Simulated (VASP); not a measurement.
## AlAs: energy above the lowest point, EXX+RPA against volume, fitted and tested on a withheld row

System: AlAs, 1 As and 1 Al in the cell, space group F-43m. From the study “RPA total energies of AlAs”.

Method: exact exchange and RPA correlation on LDA orbitals, beside HSE06; plane waves and PAW (VASP 6.6.1). LDA puts the volume 2.2 % below EXX+RPA, at roughly 1/82 of its cost. HSE06 puts the volume 0.33 % below EXX+RPA, at roughly 1/5 of its cost. Exact exchange and correlation are taken on one coarse mesh and aren't self-consistent; the correlation energy is extrapolated in the response cutoff by the program, which at the first volume adds -291 meV an atom to the value at the highest cutoff and varies with the volume; a small fit error says nothing about that part. NBANDS follows the largest plane-wave count of any k point, which rises in steps with the volume. The cheaper functionals share the mesh, and the fits are third-order Birch-Murnaghan curves.

The table, with one value held back:

```tsv
volume (Å³/atom)	energy above the lowest point, EXX+RPA (meV/atom)
20.861	51.00
21.768	14.38
22.448	?
23.128	0.00
24.035	11.46
```

Q: What energy above the lowest point, EXX+RPA should the row at volume = 22.448 Å³/atom hold? Fit a suitable law to the other rows.

**Law.** Energy against volume follows the Birch–Murnaghan form, which is a polynomial in the Eulerian strain: second order (which fixes B′ at 4), a parabola in t = (V/22.448)^(−2/3) − 1. In symbols, E = c0 + c1 t + c2 t², with energy above the lowest point, EXX+RPA in meV/atom.

**Fit.** Least squares on 4 rows gives c0 = 1.8356, c1 = 346.627 and c2 = 12660.8.

```tsv
volume (Å³/atom)	t	computed	fit	computed − fit
20.861	0.050094	51.00	50.971	0.029
21.768	0.020719	14.38	14.452	-0.072
23.128	-0.019698	0.00	-0.080	0.080
24.035	-0.044518	11.46	11.497	-0.037
```

The slope vanishes at t = -0.01369, so the minimum lies at V = 22.448 × (1 + t)^(−3/2) = 22.92 Å³/atom. There B = V d²E/dV² = (4/9)(1 + t)² (d²E/dt²) / V = 76.5 GPa.

**Prediction.** At volume = 22.448 Å³/atom, t = 0, so the law predicts 1.836 meV/atom. The computed value is 1.84 meV/atom, within one unit of its last digit of the prediction. The row lies between fitted rows, so this is an interpolation.

Wall times in the study that this comes from, which may hold more runs than are used here (VASP, LDA, AlAs, 2 atoms, k-mesh 5×5×5, cutoff 300 eV), all on 4 MPI ranks of AMD EPYC 7R43 (Zen 3), shared host:

| run | bands | screening cutoff | runs | wall time |
| --- | --- | --- | --- | --- |
| SCF | – | – | 9 | 1.6 to 2 s each |
| empty bands | – | – | 5 | 3.8 to 4.6 s each |
| ALGO = ACFDT | 528 | 160 eV | 2 | 2 min each |
| ALGO = ACFDT | 536 | 160 eV | 1 | 2.2 min |
| ALGO = ACFDT | 556 | 160 eV | 1 | 2.4 min |
| ALGO = ACFDT | 572 | 160 eV | 1 | 2.5 min |

Each time is that of one step. Some steps read the files of earlier runs, which need not all be listed here.

[Lines on the potential files, build, host, timing and source positions are cut from VASP's logs without a mark.]

[Logs are printed without paths, hosts, clocks, repeated set-up lines and the standing remarks that a program may print on its own settings, such as how far it seeks lower states.]

[Hosts, paths, dates, database ids (printed as entryN), source tags and the programs' standing remarks are cut or masked in the printed files.]

[Pressures printed for these runs are not shown converged in the cutoff: they can be off by several GPa and have the wrong sign.]
